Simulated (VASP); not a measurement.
# LaSi3Ir (I4mm) in VASP: further runs, part 2 of 2

VASP 6.6.1.

### 3 Single point, PBEsol

Contents of INCAR:

```
ALGO     = Normal         # electronic algorithm
EDIFF    = 1E-7           # SCF threshold, eV
ENCUT    = 520            # plane-wave cutoff, eV
GGA      = PS             # functional
ISIF     = 2              # what is computed and relaxed
ISMEAR   = 0              # smearing method
LASPH    = True           # aspherical terms in the spheres
LCHARG   = False          # write CHGCAR
LREAL    = Auto         
LWAVE    = False          # write WAVECAR
NBANDS   = 98             # bands
NELM     = 80             # most SCF steps
PREC     = Accurate       # precision mode
SIGMA    = 0.05           # smearing width, eV
```

Contents of KPOINTS:

```
k-points
0
Gamma
  3 3 3
```

Contents of POSCAR:

```
LaSi3Ir
1.0
   -6.3830497148     -2.1276832383      4.9044709826
   -2.1276832383      6.3830497148     -4.9044709826
    2.1276832383     -6.3830497148     -4.9044709826
La Si Ir
5 15 5
Direct
    0.8000000000      0.2011729607      0.6011729607
    0.4000000000      0.6011729607      0.8011729607
    0.6000000000      0.4011729607      0.2011729607
    0.2000000000      0.8011729607      0.4011729607
    1.0000000000      0.0011729607      0.0011729607
    0.7000000000      0.0376078903      0.1376078903
    0.3000000000      0.4376078903      0.3376078903
    0.5000000000      0.2376078903      0.7376078903
    0.1000000000      0.6376078903      0.9376078903
    0.9000000000      0.8376078903      0.5376078903
    0.5000000000      0.7376078903      0.2376078903
    0.1000000000      0.1376078903      0.4376078903
    0.3000000000      0.9376078903      0.8376078903
    0.9000000000      0.3376078903      0.0376078903
    0.7000000000      0.5376078903      0.6376078903
    0.4000000000      0.1877852689      0.3877852689
    0.0000000000      0.5877852689      0.5877852689
    0.2000000000      0.3877852689      0.9877852689
    0.8000000000      0.7877852689      0.1877852689
    0.6000000000      0.9877852689      0.7877852689
    0.8000000000      0.5463259899      0.9463259899
    0.4000000000      0.9463259899      0.1463259899
    0.6000000000      0.7463259899      0.5463259899
    0.2000000000      0.1463259899      0.7463259899
    1.0000000000      0.3463259899      0.3463259899
```

Potentials or basis: VASP PAW PBE potentials, release 64 (La, Si, Ir).

Run with:

```sh
$ cat potpaw_PBE.64/La/POTCAR potpaw_PBE.64/Si/POTCAR potpaw_PBE.64/Ir/POTCAR > POTCAR
$ mpirun -np 1 vasp_std > vasp.out
```

OUTCAR:

```text
EDIFF = 1E-7
   ENCUT = 520
   GGA = PS
   ISIF = 2
   ISMEAR = 0
   LASPH = True
   LREAL = Auto
   NELM = 80
   PREC = Accurate

 ion  position               nearest neighbor table
   1  0.800  0.201  0.601-  16 3.13  17 3.13  20 3.13  18 3.13   8 3.15  15 3.15  14 3.15   9 3.15
                             6 3.35  11 3.35  10 3.35  12 3.35  23 3.37  22 3.37  25 3.37  24 3.37
   2  0.400  0.601  0.801-  18 3.13  19 3.13  17 3.13  20 3.13  11 3.15   9 3.15   6 3.15  13 3.15
                            12 3.35   8 3.35   7 3.35  15 3.35  24 3.37  21 3.37  25 3.37  23 3.37
   3  0.600  0.401  0.201-  18 3.13  19 3.13  16 3.13  17 3.13  11 3.15  10 3.15   7 3.15  15 3.15
                            14 3.35   8 3.35   6 3.35  13 3.35  21 3.37  24 3.37  22 3.37  25 3.37
   4  0.200  0.801  0.401-  17 3.13  20 3.13  16 3.13  19 3.13   8 3.15  13 3.15  10 3.15  12 3.15
                             7 3.35  11 3.35   9 3.35  14 3.35  23 3.37  25 3.37  21 3.37  22 3.37
   5  0.000  0.001  0.001-  16 3.13  20 3.13  18 3.13  19 3.13   6 3.15   7 3.15  12 3.15  14 3.15
                            13 3.35  10 3.35   9 3.35  15 3.35  22 3.37  23 3.37  24 3.37  21 3.37
   6  0.700  0.038  0.138-  25 2.38  22 2.38  19 2.59  20 2.59  12 3.01  14 3.01  11 3.01  13 3.01
                             5 3.15   2 3.15   1 3.35   3 3.35
   7  0.300  0.438  0.338-  25 2.38  23 2.38  16 2.59  18 2.59  14 3.01  12 3.01  11 3.01  15 3.01
                             5 3.15   3 3.15   4 3.35   2 3.35
   8  0.500  0.238  0.738-  24 2.38  21 2.38  16 2.59  20 2.59  12 3.01  14 3.01  13 3.01  15 3.01
                             1 3.15   4 3.15   3 3.35   2 3.35
   9  0.100  0.638  0.938-  22 2.38  21 2.38  17 2.59  18 2.59  15 3.01  13 3.01  11 3.01  14 3.01
[... 40 lines left out ...]
 A1 = (   2.1276832383,  -6.3830497148,   4.9044709826)
 A2 = (  -2.1276832383,   6.3830497148,   4.9044709826)
 A3 = (  -6.3830497148,  -2.1276832383,  -4.9044709826)

Analysis of symmetry for initial positions (statically):
=====================================================================
 Subroutine PRICEL returns following result:

  LATTYP: Found a body centered tetragonal cell.
 ALAT       =     4.2553664765
 C/A-ratio  =     2.3050757248

  Lattice vectors:

 A1 = (   2.1276832383,  -2.1276832383,   4.9044709826)
 A2 = (  -2.1276832383,   2.1276832383,   4.9044709826)
 A3 = (  -2.1276832383,  -2.1276832383,  -4.9044709826)

[... 153 lines left out ...]
 Gauss-broadening in eV      SIGMA  =   0.05
  energy-cutoff  :      520.00
  volume of cell :      444.05
 maximum number of plane-waves:     12003
 NGX is ok and might be reduce to    64
   NGX = 31   NGY = 31   NGZ = 31

 number of electron     160.0000000 magnetization

 Free energy of the ion-electron system (eV)
  ---------------------------------------------------
  ext. energy  EPLUGINS =         0.00000000
  ---------------------------------------------------
  free energy    TOTEN  =      -185.06187409 eV

  energy without entropy =     -185.05753725  energy(sigma->0) =     -185.05970567

 E-fermi :   9.6201     XC(G=0): -11.3599

 val. band max:        9.5948106574   @ k =   0.3333  -0.3333   0.3333
 cond. band min:       9.7030892033   @ k =   0.3333  -0.0000   0.0000
 fundamental gap:      0.1082785459
 Fermi energy:         9.6200964351

 k-point     1 :       0.0000    0.0000    0.0000
  band No.  band energies     occupation
      1     -22.6377      2.00000
      2     -22.6129      2.00000
      3     -22.6128      2.00000
      4     -22.6128      2.00000
      5     -22.6128      2.00000
      6      -6.7614      2.00000
[... 559 lines left out ...]
     91      11.6401      0.00000
     92      11.7853      0.00000
 [bands above 92 left out]

------------------------ aborting loop because EDIFF is reached ----------------------------------------

  FORCE on cell =-STRESS in cart. coord.  units (eV):
  Direction    XX          YY          ZZ          XY          YZ          ZX
  --------------------------------------------------------------------------------------
  -------------------------------------------------------------------------------------
  Total        0.4149091      0.4149091      0.2003071      0.0000001      0.0000000     -0.0000000
  in kB        1.4970193      1.4970193      0.7227211      0.0000004      0.0000000     -0.0000000
  external PRESSURE =       1.2389199 kB  Pullay stress =       0.0000000 kB

 VOLUME and BASIS-vectors are now :
 -----------------------------------------------------------------------------
  energy-cutoff  :      520.00
  volume of cell :      444.05
      direct lattice vectors                 reciprocal lattice vectors
    -6.383049715 -2.127683238  4.904470983    -0.140998432 -0.046999477  0.000000000
    -2.127683238  6.383049715 -4.904470983    -0.093998955  0.046999477 -0.101947795
     2.127683238 -6.383049715 -4.904470983    -0.046999477 -0.093998955 -0.101947795

 POSITION                                       TOTAL-FORCE (eV/Angst)
 -----------------------------------------------------------------------------------
     -4.25537     -4.25537     -0.01151         0.000000      0.000000      0.069687
     -2.12768     -2.12768     -4.91598         0.000000      0.000000      0.069687
     -4.25537     -0.00000     -0.01151         0.000000      0.000000      0.069687
     -2.12768      2.12768     -4.91598         0.000000      0.000000      0.069687
      0.00000      0.00000     -0.01151         0.000000      0.000000      0.069687
     -4.25537     -2.12768      2.57379         0.000000     -0.000000      0.000848
[... 17 lines left out ...]
      0.00000     -4.25537     -3.39709         0.000000      0.000000     -0.033319
      0.00000      0.00000     -3.39709         0.000000      0.000000     -0.033319
 -----------------------------------------------------------------------------------
    total drift:                               -0.000000      0.000000     -0.000982

  FREE ENERGIE OF THE ION-ELECTRON SYSTEM (eV)
  ---------------------------------------------------
  free  energy   TOTEN  =      -185.0618740928 eV

  energy  without entropy=     -185.0575372462  energy(sigma->0) =     -185.05970567
```

OSZICAR:

```text
N       E                     dE             d eps       ncg     rms          rms(c)
DAV:   1     0.165615069497E+04    0.16562E+04   -0.56688E+04  1176   0.207E+03
DAV:   2     0.365663237241E+03   -0.12905E+04   -0.11872E+04  1312   0.458E+02
DAV:   3    -0.501733122725E+02   -0.41584E+03   -0.39291E+03  1472   0.242E+02
DAV:   4    -0.167562659299E+03   -0.11739E+03   -0.10997E+03  2066   0.119E+02
[... 16 lines left out ...]
DAV:  21    -0.185061873701E+03   -0.70204E-07   -0.14569E-06  1120   0.480E-03    0.141E-03
DAV:  22    -0.185061874069E+03   -0.36872E-06   -0.11952E-06  1160   0.384E-03    0.518E-04
DAV:  23    -0.185061873943E+03    0.12590E-06   -0.33430E-07  1032   0.332E-03    0.893E-04
DAV:  24    -0.185061874082E+03   -0.13809E-06   -0.13650E-07   984   0.193E-03    0.170E-04
DAV:  25    -0.185061874093E+03   -0.11270E-07   -0.39708E-08   856   0.184E-03
   1 F= -.18506187E+03 E0= -.18505971E+03  d E =-.433685E-02
```

It took 20 min on 1 thread of Intel Xeon Platinum 8375C at 2.90GHz (Ice Lake), shared host; peak memory 0.68 GiB.

Results:

- Free energy: -185.0619 eV
- Pressure: 0.1 GPa
- Largest force: 0.070 eV/Å
- Band gap on the k mesh: zero (bands 80 and 81 overlap by 0.71 eV)

Forces in eV/Å, atoms in the order of the input:
```
La   0.000  0.000  0.070
La   0.000  0.000  0.070
La   0.000  0.000  0.070
La   0.000  0.000  0.070
La   0.000  0.000  0.070
Si   0.000  0.000  0.001
Si   0.000  0.000  0.001
Si   0.000  0.000  0.001
Si   0.000  0.000  0.001
Si   0.000  0.000  0.001
Si   0.000  0.000  0.001
Si   0.000  0.000  0.001
Si   0.000  0.000  0.001
Si   0.000  0.000  0.001
Si   0.000  0.000  0.001
Si   0.000  0.000 -0.038
Si   0.000  0.000 -0.038
Si   0.000  0.000 -0.038
Si   0.000  0.000 -0.038
Si   0.000  0.000 -0.038
Ir   0.000  0.000 -0.033
Ir   0.000  0.000 -0.033
Ir   0.000  0.000 -0.033
Ir   0.000  0.000 -0.033
Ir   0.000  0.000 -0.033
```

Caveat: the PAW data sets were made with another functional, which shifts forces and pressure a little; spin-orbit coupling is left out, which moves the levels of the heavy elements.

### 4 Relaxation of cell and atoms, PBEsol

This run uses another cell than the first one, of 18.17 Å³/atom.

Contents of INCAR:

```
PREC = Accurate ; ENCUT = 600
EDIFF = 1E-6 ; ISMEAR = 0
SIGMA = 0.05 ; LREAL = F
LASPH = T ; NELM = 60
ALGO = Normal ; ISIF = 3
LWAVE = F ; LCHARG = F
GGA = PS ; IBRION = 2
NSW = 100 ; EDIFFG = -0.005
```

Contents of KPOINTS:

```
regular mesh
0
Gamma
  10 10 10
```

Contents of POSCAR:

```
LaSi3Ir
1.0
   -2.1461062800      2.1461062800      4.9313288300
    2.1461062800     -2.1461062800      4.9313288300
    2.1461062800      2.1461062800     -4.9313288300
La Si Ir
1 3 1
Direct
    0.0000000000      0.0000000000      0.0000000000
    0.7615000000      0.2615000000      0.5000000000
    0.2615000000      0.7615000000      0.5000000000
    0.4112000000      0.4112000000      0.0000000000
    0.6553000000      0.6553000000      0.0000000000
```

Run with:

```sh
$ cat potpaw_PBE.64/La/POTCAR potpaw_PBE.64/Si/POTCAR potpaw_PBE.64/Ir/POTCAR > POTCAR
$ mpirun -np 1 vasp_std > vasp.out
```

Wall time 34 min (1 thread of Intel Xeon Platinum 8375C at 2.90GHz (Ice Lake), shared host); peak memory 0.57 GiB.

Results (log left out):

```yaml
Free_energy: -37.0071 eV
Relaxed_volume: 17.78 Å³/atom
Relaxed_cell: a = 5.756 Å, b = 5.756 Å, c = 5.756 Å, α = 136.60°, β = 136.60°, γ = 63.06°
Space_group_after_relaxing_to_0.1_Å: I4mm (No. 107)
Energy_gained_by_relaxing: 4.3 meV/atom
Ionic_steps: 16
Pressure_after_relaxing: 0.0 GPa
Band_gap_on_the_k_mesh: zero (bands 16 and 17 overlap by 1.66 eV)
```

Forces in eV/Å, atoms in the order of the input:
```
La   0.000  0.000 -0.002
Si   0.000  0.000  0.001
Si   0.000  0.000  0.001
Si   0.000  0.000  0.000
Ir   0.000  0.000  0.001
```

The path:
| step | energy change (eV) | largest force (eV/Å) | pressure (GPa) | volume (Å³) |
| --- | --- | --- | --- | --- |
| 1 | 0.0000 | 0.2852 | -2.73 | 90.85 |
| 2 | 0.0057 | 0.2190 | 3.82 | 86.84 |
| 3 | -0.0188 | 0.2338 | 0.18 | 88.94 |
| 4 | -0.0211 | 0.0347 | -0.03 | 88.97 |
| 5 | -0.0211 | 0.0374 | -0.03 | 88.97 |
| 6 | -0.0215 | 0.0149 | -0.03 | 88.93 |
| 7 | -0.0215 | 0.0217 | -0.03 | 88.92 |
| 8 | -0.0215 | 0.0110 | 0.05 | 88.88 |
| 9 | -0.0215 | 0.0089 | 0.06 | 88.87 |
| 10 | -0.0216 | 0.0081 | 0.04 | 88.90 |
| 11 | -0.0216 | 0.0092 | -0.04 | 88.95 |
| 12 | -0.0216 | 0.0065 | -0.02 | 88.93 |
| 13 | -0.0216 | 0.0059 | -0.01 | 88.92 |
| 14 | -0.0216 | 0.0056 | 0.00 | 88.92 |
| 15 | -0.0216 | 0.0061 | 0.00 | 88.92 |
| 16 | -0.0216 | 0.0023 | 0.00 | 88.92 |

Final structure:
```
CELL_PARAMETERS angstrom
-2.12859 2.12859 4.90643
2.12859 -2.12859 4.90643
2.12859 2.12859 -4.90643
ATOMIC_POSITIONS crystal
La 0.99896 0.99896 0.00000
Si 0.76250 0.26250 0.50000
Si 0.26250 0.76250 0.50000
Si 0.41204 0.41204 0.00000
Ir 0.65350 0.65350 0.00000
```

Levels at points of the mesh, in eV from the Fermi level:
```
           k point  band 12  band 13  band 14  band 15  band 16  band 17  band 18  band 19  band 20
(0.00, 0.00, 0.00)    -3.19    -2.81    -1.70    -1.70     0.09     0.09     1.18     1.94     2.23
(0.50, 0.00, 0.00)    -3.23    -2.82    -2.21    -1.46    -0.59    -0.01     1.61     2.03     2.39
(0.50, 0.50, 0.00)    -3.20    -2.86    -2.78    -2.18    -1.91     1.92     2.13     2.40     2.57
(0.50, 0.50, 0.50)    -2.54    -2.54    -2.28    -0.41     0.65     0.65     1.43     1.48     1.99
```

Caveat: the PAW data sets were made with another functional, which shifts forces and pressure a little; spin-orbit coupling is left out, which moves the levels of the heavy elements.

### 5 Overview

| task | cell | k mesh | cutoff (eV) | gap on the mesh (eV) | pressure (GPa) | largest force (eV/Å) |
| --- | --- | --- | --- | --- | --- | --- |
| single point | a = 5.754 Å, angles 136.6, 136.6, 63.1°, 5 atoms, atomic positions A | 10 × 10 × 10 | 520 | none | 0.2 | 0.03 |
| single point | a = 8.326 Å, angles 107.8, 110.3, 110.3°, 25 atoms, atomic positions B | 3 × 3 × 3 | 520 | none | 0.1 | 0.07 |
| relaxation of cell and atoms | relaxed from a = 5.790 Å, angles 136.5, 136.5, 63.2°, 5 atoms, atomic positions C | 10 × 10 × 10 | 600 | none | 0.0 | - |

Alike in all rows: level PBEsol; potentials or basis VASP PAW PBE potentials, release 64 (La, Si, Ir); no spin polarisation; smearing gaussian 0.05 eV.

Caveats: the PAW data sets were made with another functional, which shifts forces and pressure a little; spin-orbit coupling is left out, which moves the levels of the heavy elements.

Total energies depend on the potentials used, so only differences within one code and one set of settings carry meaning.

The gap in the log of VASP goes by the Fermi energy; the results here count the filled bands.